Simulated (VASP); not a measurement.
# HgPd (P4/mmm) in VASP: single point with PBEsol

Aim: the single point of HgPd with PBEsol.

Everything below comes from runs of VASP 6.6.1. Logs are shortened: lines on timing, memory, paths and dates and some standing lists are left out, and cuts for length are marked.

**1. The cell of the first run**

Symmetry: P4/mmm, No. 123, tetragonal system. Conventional cell: a = 2.969 Å, b = 2.969 Å, c = 3.692 Å, α = 90.00°, β = 90.00°, γ = 90.00°. Hg (site symmetry 4/mmm) has 8 Pd at 2.80 Å and 6 Hg at 2.97 to 3.69 Å within 3.7 Å. Pd (site symmetry 4/mmm) has 8 Hg at 2.80 Å and 6 Pd at 2.97 to 3.69 Å within 3.7 Å.

**2. Single point, PBEsol (equal xx and yy strain of -2 %)**

Contents of INCAR:

```
  ALGO = Normal
  EDIFF = 1E-6
  ENCUT = 500
  GGA = PS
  GGA_COMPAT = F
  ISIF = 2
  ISMEAR = -1
  LASPH = T
  LCHARG = F
  LREAL = F
  LWAVE = F
  NBANDS = 18
  NELM = 120
  PREC = Accurate
  SIGMA = 0.05
```

Contents of KPOINTS:

```
k-points
0
Gamma
  11 11 9
```

Contents of POSCAR:

```
HgPd
1.0
    2.9693535062      0.0000000000      0.0000000000
    0.0000000000      2.9693535062      0.0000000000
    0.0000000000      0.0000000000      3.6920000000
Hg Pd
1 1
Direct
    0.0000000000      0.0000000000      0.0000000000
    0.5000000000      0.5000000000      0.5000000000
```

Potentials or basis: VASP PAW PBE potentials, release 64 (Hg, Pd).

Launch:

```console
$ cat potpaw_PBE.64/Hg/POTCAR potpaw_PBE.64/Pd/POTCAR > POTCAR
$ mpirun -np 1 vasp_std > vasp.out
```

OUTCAR:

```text
EDIFF = 1E-6
   ENCUT = 500
   GGA = PS
   ISIF = 2
   ISMEAR = -1
   LASPH = T
   LREAL = F
   NELM = 120
   PREC = Accurate

 ion  position               nearest neighbor table
   1  0.000  0.000  0.000-   2 2.80   2 2.80   2 2.80   2 2.80   2 2.80   2 2.80   2 2.80   2 2.80

   2  0.500  0.500  0.500-   1 2.80   1 2.80   1 2.80   1 2.80   1 2.80   1 2.80   1 2.80   1 2.80

  LATTYP: Found a simple tetragonal cell.
 ALAT       =     2.9693535062
 C/A-ratio  =     1.2433682929

  Lattice vectors:

 A1 = (   2.9693535062,   0.0000000000,   0.0000000000)
 A2 = (   0.0000000000,   2.9693535062,   0.0000000000)
 A3 = (   0.0000000000,   0.0000000000,   3.6920000000)

Analysis of symmetry for initial positions (statically):
=====================================================================
 Subroutine PRICEL returns:
 Original cell was already a primitive cell.

 Routine SETGRP: Setting up the symmetry group for a
 simple tetragonal supercell.

 Subroutine GETGRP returns: Found 16 space group operations
 (whereof 16 operations were pure point group operations)
 out of a pool of 16 trial point group operations.

The static configuration has the point symmetry D_4h.

Analysis of symmetry for dynamics (positions and initial velocities):
=====================================================================
 Subroutine PRICEL returns:
 Original cell was already a primitive cell.

 Routine SETGRP: Setting up the symmetry group for a
 simple tetragonal supercell.

 Subroutine GETGRP returns: Found 16 space group operations
 (whereof 16 operations were pure point group operations)
 out of a pool of 16 trial point group operations.

The dynamic configuration has the point symmetry D_4h.

 Subroutine INISYM returns: Found 16 space group operations
 (whereof 16 operations are pure point group operations),
 and found     1 'primitive' translations

----------------------------------------------------------------------------------------

                                     Primitive cell

  volume of cell :      32.5526

  direct lattice vectors                    reciprocal lattice vectors
     2.969353506  0.000000000  0.000000000     0.336773644  0.000000000  0.000000000
     0.000000000  2.969353506  0.000000000     0.000000000  0.336773644  0.000000000
     0.000000000  0.000000000  3.692000000     0.000000000  0.000000000  0.270855905

  length of vectors
     2.969353506  2.969353506  3.692000000     0.336773644  0.336773644  0.270855905

  position of ions in fractional coordinates (direct lattice)
     0.000000000  0.000000000  0.000000000
     0.500000000  0.500000000  0.500000000

  ion indices of the primitive-cell ions
   primitive index   ion index
                 1           1
                 2           2

----------------------------------------------------------------------------------------

 KPOINTS: k-points

Automatic generation of k-mesh.
 Grid dimensions read from file:
 generate k-points for:   11   11    9

 Generating k-lattice:

  Cartesian coordinates                     Fractional coordinates (reciprocal lattice)
     0.030615786  0.000000000  0.000000000     0.090909091  0.000000000  0.000000000
     0.000000000  0.030615786  0.000000000     0.000000000  0.090909091  0.000000000
     0.000000000  0.000000000  0.030095101     0.000000000  0.000000000  0.111111111

  Length of vectors
     0.030615786  0.030615786  0.030095101

  Shift w.r.t. Gamma in fractional coordinates (k-lattice)
     0.000000000  0.000000000  0.000000000

 Subroutine IBZKPT returns following result:
 ===========================================

 Found    105 irreducible k-points:

 Following reciprocal coordinates:
            Coordinates               Weight
  0.000000  0.000000  0.000000      1.000000
  0.090909  0.000000  0.000000      4.000000
  0.181818  0.000000  0.000000      4.000000
  0.272727  0.000000  0.000000      4.000000
  0.363636  0.000000  0.000000      4.000000
  0.454545  0.000000  0.000000      4.000000
[... 16 lines left out ...]
  0.090909  0.000000  0.111111      8.000000
  0.181818  0.000000  0.111111      8.000000
 [... further k-points ...]
   k-points           NKPTS =    105   k-points in BZ     NKDIM =    105   number of bands    NBANDS=     18
   number of dos      NEDOS =    301   number of ions     NIONS =      2
   total plane-waves  NPLWV =  16128
   dimension x,y,z NGX =    24 NGY =   24 NGZ =   28
   dimension x,y,z NGXF=    48 NGYF=   48 NGZF=   56
   ions per type =               1   1
   NGX,Y,Z   is equivalent  to a cutoff of  13.44, 13.44, 12.61 a.u.
   NGXF,Y,Z  is equivalent  to a cutoff of  26.87, 26.87, 25.22 a.u.
 SYSTEM =  unknown system
   PREC   = accura    normal or accurate (medium, high low for compatibility)
   ISTART =      0    job   : 0-new  1-cont  2-samecut
   ICHARG =      2    charge: 1-file 2-atom 10-const
   ISPIN  =      1    spin polarized calculation?
   LNONCOLLINEAR =      F non collinear calculations
   LSORBIT =      F    spin-orbit coupling
   LASPH  =      T    aspherical Exc in radial PAW
   ENCUT  =  500.0 eV  36.75 Ry    6.06 a.u.   5.41  5.41  6.73*2*pi/ulx,y,z
   NELM   =    120;   NELMIN=  2; NELMDL= -5     # of ELM steps
   EDIFF  = 0.1E-05   stopping-criterion for ELM
   LREAL  =      F    real-space projection
   EDIFFG = 0.1E-04   stopping-criterion for IOM
   NSW    =      0    number of steps for IOM
   IBRION =     -1    ionic relax: 0-MD 1-quasi-New 2-CG
   NFREE  =      0    steps in history (QN), initial steepest desc. (CG)
   ISIF   =      2    stress and relaxation
   ISYM   =      2    0-nonsym 1-usesym 2-fastsym
   POTIM  = 0.5000    time-step for ionic-motion
   TEBEG  =    0.0;   TEEND  =   0.0 temperature during run
   PSTRESS=    0.0 pullay stress
   NELECT =      22.0000    total number of electrons
   NUPDOWN=      -1.0000    fix difference up-down
   EMIN   =  10.00;   EMAX   =-10.00  energy-range for DOS
   EFERMI =   0.00;   METHOD = LEGACY
   ISMEAR =    -1;   SIGMA  =   0.05  broadening in eV -4-tet -1-fermi 0-gaus
   EFERMI_NEDOS =   21; number of points for ismear=-14 and -15
   IALGO  =     38    algorithm
   IMIX   =      4    mixing-type and parameters
     AMIX     =   0.40;   BMIX     =  1.00
     AMIX_MAG =   1.60;   BMIX_MAG =  1.00
  volume/ion in A,a.u.               =      16.28       109.84
  Fermi-wavevector in a.u.,A,eV,Ry     =   1.436660  2.714893 28.082301  2.063991
  Thomas-Fermi vector in A             =   2.555823
   LORBIT       =      0    0 simple, 1 ext, 2 COOP (PROOUT), +10 PAW based schemes
   GGA     = PS    functional components
   LHFCALC =     F    Hartree Fock is set to
   AEXX    =    0.0000 exact exchange contribution
   IVDW    =     0    specifies the selected vdW correction
   LEPSILON=     F    determine dielectric tensor
   LRPA    =     F    only Hartree local field effects (RPA)
 non-spin polarized calculation
  energy-cutoff  :      500.00
  volume of cell :       32.55
 maximum number of plane-waves:       846
 NGX is ok and might be reduce to    24
   NGX = 11   NGY = 11   NGZ = 13

 number of electron      21.9999998 magnetization

 Free energy of the ion-electron system (eV)
  ---------------------------------------------------
  ext. energy  EPLUGINS =         0.00000000
  ---------------------------------------------------
  free energy    TOTEN  =        -6.94951863 eV

  energy without entropy =       -6.94582569  energy(sigma->0) =       -6.94767216

 E-fermi :   7.2769     XC(G=0): -12.9730

 val. band max:        7.2631289807   @ k =   0.4545   0.0909   0.4444
 cond. band min:       7.3760172530   @ k =   0.2727   0.1818   0.4444
 fundamental gap:      0.1128882723
 Fermi energy:         7.2769328385

 k-point     1 :       0.0000    0.0000    0.0000
  band No.  band energies     occupation
      1      -2.8697      2.00000
      2      -1.5603      2.00000
      3      -1.2348      2.00000
      4       0.2048      2.00000
      5       0.2048      2.00000
      6       0.7820      2.00000
[... 10 lines left out ...]
     17      22.9350      0.00000
     18      24.3535      0.00000

 k-point     2 :       0.0909    0.0000    0.0000
  band No.  band energies     occupation
      1      -2.6925      2.00000
      2      -1.4756      2.00000
      3      -1.1664      2.00000
      4       0.1435      2.00000
      5       0.2333      2.00000
      6       0.7252      2.00000
[... 10 lines left out ...]
     17      23.3743      0.00000
     18      24.8978      0.00000

 k-point     3 :       0.1818    0.0000    0.0000
  band No.  band energies     occupation
      1      -2.2173      2.00000
      2      -1.2205      2.00000
      3      -0.9504      2.00000
      4      -0.0180      2.00000
      5       0.3116      2.00000
      6       0.5758      2.00000
[... 10 lines left out ...]
     17      23.4453      0.00000
     18      23.6598      0.00000

 k-point     4 :       0.2727    0.0000    0.0000
  band No.  band energies     occupation
      1      -1.6833      2.00000
      2      -0.8256      2.00000
      3      -0.4489      2.00000
      4      -0.2227      2.00000
      5       0.3865      2.00000
      6       0.4190      2.00000
[... 375 lines left out ...]
      4       0.2220      2.00000
      5       0.2220      2.00000
      6       0.7928      2.00000
[... 10 lines left out ...]
     17      22.9809      0.00000
     18      24.3314      0.00000

 k-point    23 :       0.0909    0.0000    0.1111
  band No.  band energies     occupation
      1      -2.5620      2.00000
      2      -1.4497      2.00000
      3      -1.0746      2.00000
      4       0.1589      2.00000
      5       0.2422      2.00000
      6       0.7355      2.00000
[... 10 lines left out ...]
     17      23.2797      0.00000
     18      24.6965      0.00000

 k-point    24 :       0.1818    0.0000    0.1111
  band No.  band energies     occupation
      1      -2.1162      2.00000
      2      -1.1813      2.00000
      3      -0.8749      2.00000
      4       0.0008      2.00000
      5       0.2926      2.00000
      6       0.5898      2.00000
[... 10 lines left out ...]
     17      23.3312      0.00000
     18      23.9372      0.00000

 [... further k-points ...]

------------------------ aborting loop because EDIFF is reached ----------------------------------------

  FORCE on cell =-STRESS in cart. coord.  units (eV):
  Direction    XX          YY          ZZ          XY          YZ          ZX
  --------------------------------------------------------------------------------------
  -------------------------------------------------------------------------------------
  Total        1.6297652      1.6297652      1.6153405      0.0000000      0.0000000      0.0000000
  in kB       80.2139895     80.2139895     79.5040323      0.0000000      0.0000000      0.0000000
  external PRESSURE =      79.9773371 kB  Pullay stress =       0.0000000 kB

 VOLUME and BASIS-vectors are now :
 -----------------------------------------------------------------------------
  energy-cutoff  :      500.00
  volume of cell :       32.55
      direct lattice vectors                 reciprocal lattice vectors
     2.969353506  0.000000000  0.000000000     0.336773644  0.000000000  0.000000000
     0.000000000  2.969353506  0.000000000     0.000000000  0.336773644  0.000000000
     0.000000000  0.000000000  3.692000000     0.000000000  0.000000000  0.270855905

 POSITION                                       TOTAL-FORCE (eV/Angst)
 -----------------------------------------------------------------------------------
      0.00000      0.00000      0.00000         0.000000      0.000000      0.000000
      1.48468      1.48468      1.84600         0.000000      0.000000      0.000000
 -----------------------------------------------------------------------------------
    total drift:                                0.000000      0.000000     -0.000000

  FREE ENERGIE OF THE ION-ELECTRON SYSTEM (eV)
  ---------------------------------------------------
  free  energy   TOTEN  =        -6.9495186285 eV

  energy  without entropy=       -6.9458256919  energy(sigma->0) =       -6.94767216
```

It took 46 s on 1 thread of Intel Xeon 8481C, shared host; peak memory 0.19 GiB.

What came out:

| Property | Result |
| --- | --- |
| Free energy | -6.9495 eV |
| Pressure | 8.0 GPa |
| Band gap on the k mesh | zero (bands 11 and 12 overlap by 3.52 eV) |

Levels at points of the mesh, in eV from the Fermi level:
```csv
k point,band 7,band 8,band 9,band 10,band 11,band 12,band 13,band 14,band 15,band 16
"(0.00, 0.00, 0.00)",-3.54,-2.82,-1.49,-1.49,-1.33,2.41,8.54,8.54,8.62,15.60
```

Caveat: the cell differs from its parent crystal (equal xx and yy strain of -2 %); the cell stands under pressure; the PAW data sets were made with another functional, which shifts forces and pressure a little; spin-orbit coupling is left out, which moves the levels of the heavy elements.

The gap in the log of VASP goes by the Fermi energy; the results here count the filled bands.